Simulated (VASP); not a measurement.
# LuRu3C (Pm-3m) in VASP: further runs

Runs on LuRu3C. Level: PBEsol+D3(BJ). Tasks: single point.

Everything below comes from runs of VASP 6.6.1. Logs are shortened: lines on timing, memory, paths and dates and some standing lists are left out, and cuts for length are marked.

**1. The cell of the first run**

Symmetry: Pm-3m, No. 221, cubic system. The conventional cell has a = 4.011 Å, b = 4.011 Å, c = 4.011 Å, α = 90.00°, β = 90.00°, γ = 90.00°. Within 3.7 Å of Lu (site symmetry m-3m) lie 12 Ru at 2.84 Å and 8 C at 3.47 Å. Within 2.7 Å of Ru (site symmetry 4/mmm) lie 2 C at 2.01 Å. Within 2.7 Å of C (site symmetry m-3m) lie 6 Ru at 2.01 Å.

**2. Single point, PBEsol+D3(BJ)**

INCAR reads:

```
  PREC = Accurate
  ENCUT = 520
  EDIFF = 1E-7
  ISMEAR = -1
  SIGMA = 0.1
  LREAL = F
  LASPH = T
  NELM = 100
  ALGO = Normal
  ISIF = 2
  LWAVE = F
  LCHARG = F
  GGA = PS
  IVDW = 12
  NBANDS = 44
```

KPOINTS reads:

```
regular mesh
0
Gamma
  6 6 6
```

POSCAR reads:

```
LuRu3C
1.0
    4.0110278188      0.0000000000      0.0000000000
    0.0000000000      4.0110278188      0.0000000000
    0.0000000000      0.0000000000      4.0110278188
Lu Ru C
1 3 1
Direct
    0.5000000000      0.5000000000      0.5000000000
    0.5000000000      0.0000000000      0.0000000000
    0.0000000000      0.5000000000      0.0000000000
    0.0000000000      0.0000000000      0.5000000000
    0.0000000000      0.0000000000      0.0000000000
```

Potentials or basis: VASP PAW PBE potentials, release 64 (Lu, Ru_pv, C).

Command:

```sh
$ cat potpaw_PBE.64/Lu/POTCAR potpaw_PBE.64/Ru_pv/POTCAR potpaw_PBE.64/C/POTCAR > POTCAR
$ mpirun -np 1 vasp_std > vasp.out
```

OUTCAR:

```text
PREC = Accurate
   ENCUT = 520
   EDIFF = 1E-7
   ISMEAR = -1
   LREAL = F
   LASPH = T
   NELM = 100
   ISIF = 2
   GGA = PS
   IVDW = 12
 IVDW          = 12

 ion  position               nearest neighbor table
   1  0.500  0.500  0.500-   2 2.84   3 2.84   4 2.84   2 2.84   3 2.84   2 2.84   4 2.84   2 2.84
                             3 2.84   4 2.84   3 2.84   4 2.84
   2  0.500  0.000  0.000-   5 2.01   5 2.01   4 2.84   1 2.84   1 2.84   4 2.84   1 2.84   3 2.84
                             1 2.84   3 2.84   4 2.84   3 2.84   4 2.84   3 2.84
   3  0.000  0.500  0.000-   5 2.01   5 2.01   4 2.84   1 2.84   1 2.84   4 2.84   2 2.84   4 2.84
                             2 2.84   4 2.84   1 2.84   2 2.84   1 2.84   2 2.84
   4  0.000  0.000  0.500-   5 2.01   5 2.01   3 2.84   1 2.84   2 2.84   3 2.84   2 2.84   1 2.84
                             3 2.84   3 2.84   1 2.84   2 2.84   2 2.84   1 2.84
   5  0.000  0.000  0.000-   2 2.01   3 2.01   4 2.01   4 2.01   3 2.01   2 2.01

  LATTYP: Found a simple cubic cell.
 ALAT       =     4.0110278188

  Lattice vectors:

 A1 = (   4.0110278188,   0.0000000000,   0.0000000000)
 A2 = (   0.0000000000,   4.0110278188,   0.0000000000)
 A3 = (   0.0000000000,   0.0000000000,   4.0110278188)

Analysis of symmetry for initial positions (statically):
=====================================================================
 Subroutine PRICEL returns:
 Original cell was already a primitive cell.

 Routine SETGRP: Setting up the symmetry group for a
 simple cubic supercell.

 Subroutine GETGRP returns: Found 48 space group operations
 (whereof 48 operations were pure point group operations)
 out of a pool of 48 trial point group operations.

The static configuration has the point symmetry O_h .

Analysis of symmetry for dynamics (positions and initial velocities):
=====================================================================
 Subroutine PRICEL returns:
 Original cell was already a primitive cell.

 Routine SETGRP: Setting up the symmetry group for a
 simple cubic supercell.

 Subroutine GETGRP returns: Found 48 space group operations
 (whereof 48 operations were pure point group operations)
 out of a pool of 48 trial point group operations.

The dynamic configuration has the point symmetry O_h .

 Subroutine INISYM returns: Found 48 space group operations
 (whereof 48 operations are pure point group operations),
 and found     1 'primitive' translations

----------------------------------------------------------------------------------------

                                     Primitive cell

  volume of cell :      64.5308

  direct lattice vectors                    reciprocal lattice vectors
     4.011027819  0.000000000  0.000000000     0.249312656  0.000000000  0.000000000
     0.000000000  4.011027819  0.000000000     0.000000000  0.249312656  0.000000000
     0.000000000  0.000000000  4.011027819     0.000000000  0.000000000  0.249312656

  length of vectors
     4.011027819  4.011027819  4.011027819     0.249312656  0.249312656  0.249312656

  position of ions in fractional coordinates (direct lattice)
     0.500000000  0.500000000  0.500000000
     0.500000000  0.000000000  0.000000000
     0.000000000  0.500000000  0.000000000
     0.000000000  0.000000000  0.500000000
     0.000000000  0.000000000  0.000000000

  ion indices of the primitive-cell ions
   primitive index   ion index
                 1           1
                 2           2
                 3           3
                 4           4
                 5           5

----------------------------------------------------------------------------------------

 KPOINTS: regular mesh

Automatic generation of k-mesh.
 Grid dimensions read from file:
 generate k-points for:    6    6    6

 Generating k-lattice:

  Cartesian coordinates                     Fractional coordinates (reciprocal lattice)
     0.041552109  0.000000000  0.000000000     0.166666667  0.000000000  0.000000000
     0.000000000  0.041552109  0.000000000     0.000000000  0.166666667  0.000000000
     0.000000000  0.000000000  0.041552109     0.000000000  0.000000000  0.166666667

  Length of vectors
     0.041552109  0.041552109  0.041552109

  Shift w.r.t. Gamma in fractional coordinates (k-lattice)
     0.000000000  0.000000000  0.000000000

 Subroutine IBZKPT returns following result:
 ===========================================

 Found     20 irreducible k-points:

 Following reciprocal coordinates:
            Coordinates               Weight
  0.000000  0.000000  0.000000      1.000000
  0.166667  0.000000  0.000000      6.000000
  0.333333  0.000000  0.000000      6.000000
  0.500000  0.000000  0.000000      3.000000
  0.166667  0.166667  0.000000     12.000000
  0.333333  0.166667  0.000000     24.000000
[... 12 lines left out ...]
  0.500000  0.500000  0.333333      6.000000
  0.500000  0.500000  0.500000      1.000000
   k-points           NKPTS =     20   k-points in BZ     NKDIM =     20   number of bands    NBANDS=     44
   number of dos      NEDOS =    301   number of ions     NIONS =      5
   total plane-waves  NPLWV =  27000
   dimension x,y,z NGX =    30 NGY =   30 NGZ =   30
   dimension x,y,z NGXF=    60 NGYF=   60 NGZF=   60
   ions per type =               1   3   1
   NGX,Y,Z   is equivalent  to a cutoff of  12.43, 12.43, 12.43 a.u.
   NGXF,Y,Z  is equivalent  to a cutoff of  24.87, 24.87, 24.87 a.u.
 SYSTEM =  unknown system
   PREC   = accura    normal or accurate (medium, high low for compatibility)
   ISTART =      0    job   : 0-new  1-cont  2-samecut
   ICHARG =      2    charge: 1-file 2-atom 10-const
   ISPIN  =      1    spin polarized calculation?
   LNONCOLLINEAR =      F non collinear calculations
   LSORBIT =      F    spin-orbit coupling
   LASPH  =      T    aspherical Exc in radial PAW
   ENCUT  =  520.0 eV  38.22 Ry    6.18 a.u.   7.46  7.46  7.46*2*pi/ulx,y,z
   NELM   =    100;   NELMIN=  2; NELMDL= -5     # of ELM steps
   EDIFF  = 0.1E-06   stopping-criterion for ELM
   LREAL  =      F    real-space projection
   EDIFFG = 0.1E-05   stopping-criterion for IOM
   NSW    =      0    number of steps for IOM
   IBRION =     -1    ionic relax: 0-MD 1-quasi-New 2-CG
   NFREE  =      0    steps in history (QN), initial steepest desc. (CG)
   ISIF   =      2    stress and relaxation
   ISYM   =      2    0-nonsym 1-usesym 2-fastsym
   POTIM  = 0.5000    time-step for ionic-motion
   TEBEG  =    0.0;   TEEND  =   0.0 temperature during run
   PSTRESS=    0.0 pullay stress
   NELECT =      71.0000    total number of electrons
   NUPDOWN=      -1.0000    fix difference up-down
   EMIN   =  10.00;   EMAX   =-10.00  energy-range for DOS
   EFERMI =   0.00;   METHOD = LEGACY
   ISMEAR =    -1;   SIGMA  =   0.10  broadening in eV -4-tet -1-fermi 0-gaus
   EFERMI_NEDOS =   21; number of points for ismear=-14 and -15
   IALGO  =     38    algorithm
   IMIX   =      4    mixing-type and parameters
     AMIX     =   0.40;   BMIX     =  1.00
     AMIX_MAG =   1.60;   BMIX_MAG =  1.00
  volume/ion in A,a.u.               =      12.91        87.10
  Fermi-wavevector in a.u.,A,eV,Ry     =   1.690072  3.193773 38.862923  2.856344
  Thomas-Fermi vector in A             =   2.772085
   LORBIT       =      0    0 simple, 1 ext, 2 COOP (PROOUT), +10 PAW based schemes
   GGA     = PS    functional components
   LHFCALC =     F    Hartree Fock is set to
   AEXX    =    0.0000 exact exchange contribution
   IVDW    =    12    specifies the selected vdW correction
   LEPSILON=     F    determine dielectric tensor
   LRPA    =     F    only Hartree local field effects (RPA)
 non-spin polarized calculation
  energy-cutoff  :      520.00
  volume of cell :       64.53
 maximum number of plane-waves:      1755
 NGX is ok and might be reduce to    30
   NGX = 15   NGY = 15   NGZ = 15

 number of electron      71.0000025 magnetization

 Free energy of the ion-electron system (eV)
  ---------------------------------------------------
  ext. energy  EPLUGINS =         0.00000000
  ---------------------------------------------------
  free energy    TOTEN  =       -46.23494041 eV

  energy without entropy =      -46.12607094  energy(sigma->0) =      -46.18050567

 E-fermi :   9.5586     XC(G=0): -13.9135

 val. band max:        9.5580170143   @ k =   0.5000   0.1667   0.0000
 cond. band min:       9.6100579907   @ k =   0.5000   0.0000   0.0000
 fundamental gap:      0.0520409764
 Fermi energy:         9.5585650000

 k-point     1 :       0.0000    0.0000    0.0000
  band No.  band energies     occupation
      1     -44.8870      2.00000
      2     -33.2851      2.00000
      3     -33.2851      2.00000
      4     -33.2851      2.00000
      5     -32.5889      2.00000
      6     -32.5889      2.00000
[... 36 lines left out ...]
     43      16.6234      0.00000
     44      16.6234      0.00000

 k-point     2 :       0.1667    0.0000    0.0000
  band No.  band energies     occupation
      1     -44.8872      2.00000
      2     -33.2755      2.00000
      3     -33.2755      2.00000
      4     -33.2681      2.00000
      5     -32.6009      2.00000
      6     -32.5965      2.00000
[... 36 lines left out ...]
     43      15.1969      0.00000
     44      16.1384      0.00000

 k-point     3 :       0.3333    0.0000    0.0000
  band No.  band energies     occupation
      1     -44.8874      2.00000
      2     -33.2554      2.00000
      3     -33.2554      2.00000
      4     -33.2310      2.00000
      5     -32.6424      2.00000
      6     -32.6172      2.00000
[... 36 lines left out ...]
     43      14.7408      0.00000
     44      16.0452      0.00000

 k-point     4 :       0.5000    0.0000    0.0000
  band No.  band energies     occupation
      1     -44.8876      2.00000
      2     -33.2448      2.00000
      3     -33.2448      2.00000
      4     -33.2104      2.00000
      5     -32.6652      2.00000
      6     -32.6282      2.00000
[... 694 lines left out ...]
     43      16.2731      0.00000
     44      16.8806      0.00000

 k-point    19 :       0.5000    0.5000    0.3333
  band No.  band energies     occupation
      1     -44.8844      2.00000
      2     -33.6115      2.00000
      3     -33.0202      2.00000
      4     -32.9801      2.00000
      5     -32.8206      2.00000
      6     -32.7973      2.00000
[... 36 lines left out ...]
     43      16.3038      0.00000
     44      17.1446      0.00000

 k-point    20 :       0.5000    0.5000    0.5000
  band No.  band energies     occupation
      1     -44.8838      2.00000
      2     -33.6498      2.00000
      3     -32.9799      2.00000
      4     -32.9799      2.00000
      5     -32.8232      2.00000
      6     -32.8232      2.00000
[... 36 lines left out ...]
     43      16.7616      0.00000
     44      16.7616      0.00000

------------------------ aborting loop because EDIFF is reached ----------------------------------------

 Edisp (eV)   -2.53581

 E8    (eV) :    -1.7424

  FORCE on cell =-STRESS in cart. coord.  units (eV):
  Direction    XX          YY          ZZ          XY          YZ          ZX
  --------------------------------------------------------------------------------------
  -------------------------------------------------------------------------------------
  Total       3.52943     3.52943     3.52943     0.00000    -0.00000     0.00000
  in kB      87.62900    87.62900    87.62900     0.00000    -0.00000     0.00000
  external pressure =       87.63 kB  Pullay stress =        0.00 kB

 VOLUME and BASIS-vectors are now :
 -----------------------------------------------------------------------------
  energy-cutoff  :      520.00
  volume of cell :       64.53
      direct lattice vectors                 reciprocal lattice vectors
     4.011027819  0.000000000  0.000000000     0.249312656  0.000000000  0.000000000
     0.000000000  4.011027819  0.000000000     0.000000000  0.249312656  0.000000000
     0.000000000  0.000000000  4.011027819     0.000000000  0.000000000  0.249312656

 POSITION                                       TOTAL-FORCE (eV/Angst)
 -----------------------------------------------------------------------------------
      2.00551      2.00551      2.00551         0.000000      0.000000      0.000000
      2.00551      0.00000      0.00000         0.000000      0.000000      0.000000
      0.00000      2.00551      0.00000         0.000000      0.000000      0.000000
      0.00000      0.00000      2.00551         0.000000      0.000000      0.000000
      0.00000      0.00000      0.00000         0.000000      0.000000      0.000000
 -----------------------------------------------------------------------------------
    total drift:                                0.000000      0.000000      0.000000

  FREE ENERGIE OF THE ION-ELECTRON SYSTEM (eV)
  ---------------------------------------------------
  free  energy   TOTEN  =       -48.7707499350 eV

  energy  without entropy=      -48.6618804648  energy(sigma->0) =      -48.71631520
```

Wall time 34 s (1 thread of Intel Xeon 6975P-C (Granite Rapids), shared host); peak memory 0.22 GiB.

Results:

```
Free energy                : -48.7707 eV
Pressure                   : 8.8 GPa
Band gap on the k mesh     : zero (an odd number of electrons rules out a gap without spin polarisation)
Dispersion energy per atom : -0.507 eV
```

Caveat: three body term missing; the cell stands under pressure; the PAW data sets were made with another functional, which shifts forces and pressure a little; spin-orbit coupling is left out, which moves the levels of the heavy elements.

**3. Single point, PBEsol+D3(BJ)**

This run uses another cell than the first one, of 13.37 Å³/atom.

INCAR reads:

```
SYSTEM = LuRu3C
  PREC = Accurate
  ENCUT = 520
  EDIFF = 1E-6
  ISMEAR = -1
  SIGMA = 0.1
  LREAL = .FALSE.
  LASPH = .TRUE.
  NELM = 100
  ALGO = Normal
  ISIF = 2
  LWAVE = .FALSE.
  LCHARG = .TRUE.
  GGA = PS
  IVDW = 12
  LELF = .TRUE.
  LVHAR = .TRUE.
  NBANDS = 44
```

KPOINTS reads:

```
Automatic mesh
0
G
  6 6 6
  0 0 0
```

Edit POSCAR of step 2 so:

```diff
@@ -2,5 +2,5 @@
 1.0
-    4.0110278188      0.0000000000      0.0000000000
-    0.0000000000      4.0110278188      0.0000000000
-    0.0000000000      0.0000000000      4.0110278188
+    4.0586675990      0.0000000000      0.0000000000
+    0.0000000000      4.0586675990      0.0000000000
+    0.0000000000      0.0000000000      4.0586675990
 Lu Ru C
```

Potentials or basis: VASP PAW PBE potentials, release 64 (Lu, Ru_pv, C).

Command:

```sh
$ cat potpaw_PBE.64/Lu/POTCAR potpaw_PBE.64/Ru_pv/POTCAR potpaw_PBE.64/C/POTCAR > POTCAR
$ mpirun -np 1 vasp_std > vasp.out
```

Run time: 32 s. Hardware: 1 thread of Intel Xeon 6975P-C (Granite Rapids), shared host; peak memory 0.22 GiB.

It converged, with:

```yaml
Free_energy: -48.8259 eV
Pressure: -1.1 GPa
Band_gap_on_the_k_mesh: zero (an odd number of electrons rules out a gap without spin polarisation)
Dispersion_energy_per_atom: -0.489 eV
```

Levels at points of the mesh, in eV from the Fermi level:
| k point | band 32 | band 33 | band 34 | band 35 | band 36 | band 37 | band 38 | band 39 |
| --- | --- | --- | --- | --- | --- | --- | --- | --- |
| (0.00, 0.00, 0.00) | -1.29 | -1.29 | -0.48 | -0.48 | 1.43 | 1.51 | 1.51 | 1.51 |
| (0.50, 0.00, 0.00) | -0.96 | -0.54 | -0.42 | -0.42 | 0.05 | 1.51 | 1.78 | 1.78 |
| (0.50, 0.50, 0.00) | -1.89 | -1.89 | -0.85 | -0.45 | -0.34 | 0.08 | 2.63 | 2.63 |
| (0.50, 0.50, 0.50) | -0.60 | -0.60 | 1.25 | 1.25 | 1.25 | 1.65 | 1.65 | 1.65 |

Caveat: three body term missing; the PAW data sets were made with another functional, which shifts forces and pressure a little; spin-orbit coupling is left out, which moves the levels of the heavy elements.

**4. Single point, PBEsol+D3(BJ)**

This run uses another cell than the first one, of 13.81 Å³/atom.

INCAR reads:

```
SYSTEM = LuRu3C
ALGO = Normal
EDIFF = 1E-6
ENCUT = 520
GGA = PS
ISIF = 2
ISMEAR = -1
IVDW = 12
LASPH = .TRUE.
LCHARG = .FALSE.
LREAL = .FALSE.
LWAVE = .FALSE.
NBANDS = 44
NELM = 60
PREC = Accurate
SIGMA = 0.1
```

KPOINTS reads:

```
k-points
0
G
  6 6 6
  0 0 0
```

Edit POSCAR of step 3 so:

```diff
@@ -2,5 +2,5 @@
 1.0
-    4.0586675990      0.0000000000      0.0000000000
-    0.0000000000      4.0586675990      0.0000000000
-    0.0000000000      0.0000000000      4.0586675990
+    4.1024540500      0.0000000000      0.0000000000
+    0.0000000000      4.1024540500      0.0000000000
+    0.0000000000      0.0000000000      4.1024540500
 Lu Ru C
```

Command:

```sh
$ cat potpaw_PBE.64/Lu/POTCAR potpaw_PBE.64/Ru_pv/POTCAR potpaw_PBE.64/C/POTCAR > POTCAR
$ mpirun -np 1 vasp_std > vasp.out
```

Run time: 25 s. Hardware: 1 thread of Intel Xeon 6975P-C (Granite Rapids), shared host; peak memory 0.22 GiB.

The run converged. Its results:

| Property | Result |
| --- | --- |
| Free energy | -48.7577 eV |
| Pressure | -8.8 GPa |
| Band gap on the k mesh | zero (an odd number of electrons rules out a gap without spin polarisation) |
| Dispersion energy per atom | -0.474 eV |

Levels at points of the mesh, in eV from the Fermi level:
| k point | band 33 | band 34 | band 35 | band 36 | band 37 | band 38 |
| --- | --- | --- | --- | --- | --- | --- |
| (0.00, 0.00, 0.00) | -1.22 | -0.46 | -0.46 | 1.35 | 1.42 | 1.42 |
| (0.50, 0.00, 0.00) | -0.52 | -0.41 | -0.41 | 0.05 | 1.43 | 1.71 |
| (0.50, 0.50, 0.00) | -1.81 | -0.81 | -0.42 | -0.29 | 0.07 | 2.49 |
| (0.50, 0.50, 0.50) | -0.57 | 1.18 | 1.18 | 1.18 | 1.56 | 1.56 |

Caveat: three body term missing; the cell stands under tension; the PAW data sets were made with another functional, which shifts forces and pressure a little; spin-orbit coupling is left out, which moves the levels of the heavy elements.

**5. Single point, PBEsol+D3(BJ)**

This run uses another cell than the first one, of 13.81 Å³/atom.

INCAR reads:

```
PREC = Accurate
ENCUT = 520
EDIFF = 1E-7
ISMEAR = -1
SIGMA = 0.1
LREAL = F
LASPH = T
NELM = 60
ALGO = Normal
ISIF = 2
LWAVE = F
LCHARG = F
GGA = PS
IVDW = 12
NBANDS = 44
```

KPOINTS reads:

```
Automatic mesh
0
Gamma
  6 6 6
```

POSCAR is that of step 4.

Command:

```sh
$ cat potpaw_PBE.64/Lu/POTCAR potpaw_PBE.64/Ru_pv/POTCAR potpaw_PBE.64/C/POTCAR > POTCAR
$ mpirun -np 1 vasp_std > vasp.out
```

It took 27 s on 1 thread of Intel Xeon 6975P-C (Granite Rapids), shared host; peak memory 0.22 GiB.

Results (log left out):

| Item | Value |
| --- | --- |
| Free energy | -48.7577 eV |
| Pressure | -8.9 GPa |
| Band gap on the k mesh | zero (an odd number of electrons rules out a gap without spin polarisation) |
| Dispersion energy per atom | -0.474 eV |

Levels at points of the mesh, in eV from the Fermi level:
| k point | band 31 | band 32 | band 33 | band 34 | band 35 | band 36 | band 37 | band 38 | band 39 | band 40 |
| --- | --- | --- | --- | --- | --- | --- | --- | --- | --- | --- |
| (0.00, 0.00, 0.00) | -1.22 | -1.22 | -1.22 | -0.46 | -0.46 | 1.35 | 1.42 | 1.42 | 1.42 | 5.00 |
| (0.50, 0.00, 0.00) | -2.10 | -0.95 | -0.52 | -0.41 | -0.41 | 0.05 | 1.43 | 1.71 | 1.71 | 3.38 |
| (0.50, 0.50, 0.00) | -1.82 | -1.82 | -1.81 | -0.81 | -0.42 | -0.29 | 0.07 | 2.49 | 2.49 | 2.88 |
| (0.50, 0.50, 0.50) | -2.03 | -0.57 | -0.57 | 1.18 | 1.18 | 1.18 | 1.56 | 1.56 | 1.56 | 3.15 |

Caveat: three body term missing; the cell stands under tension; the PAW data sets were made with another functional, which shifts forces and pressure a little; spin-orbit coupling is left out, which moves the levels of the heavy elements.

**6. The runs side by side**

```csv
cell,gap on the mesh (eV),pressure (GPa)
"a = 4.011 Å, 5 atoms",none,8.8
"a = 4.059 Å, 5 atoms",none,-1.1
"a = 4.102 Å, 5 atoms",none,-8.9
```

Alike in all rows: task single point; level PBEsol+D3(BJ); potentials or basis VASP PAW PBE potentials, release 64 (Lu, Ru_pv, C); no spin polarisation; k mesh 6 × 6 × 6; cutoff (eV) 520; smearing fermi-dirac 0.1 eV.

Caveats: three body term missing; the PAW data sets were made with another functional, which shifts forces and pressure a little; spin-orbit coupling is left out, which moves the levels of the heavy elements; the cell stands under pressure (at least some runs); the cell stands under tension (at least some runs).

Absolute energies hang on the potentials; compare differences alone.
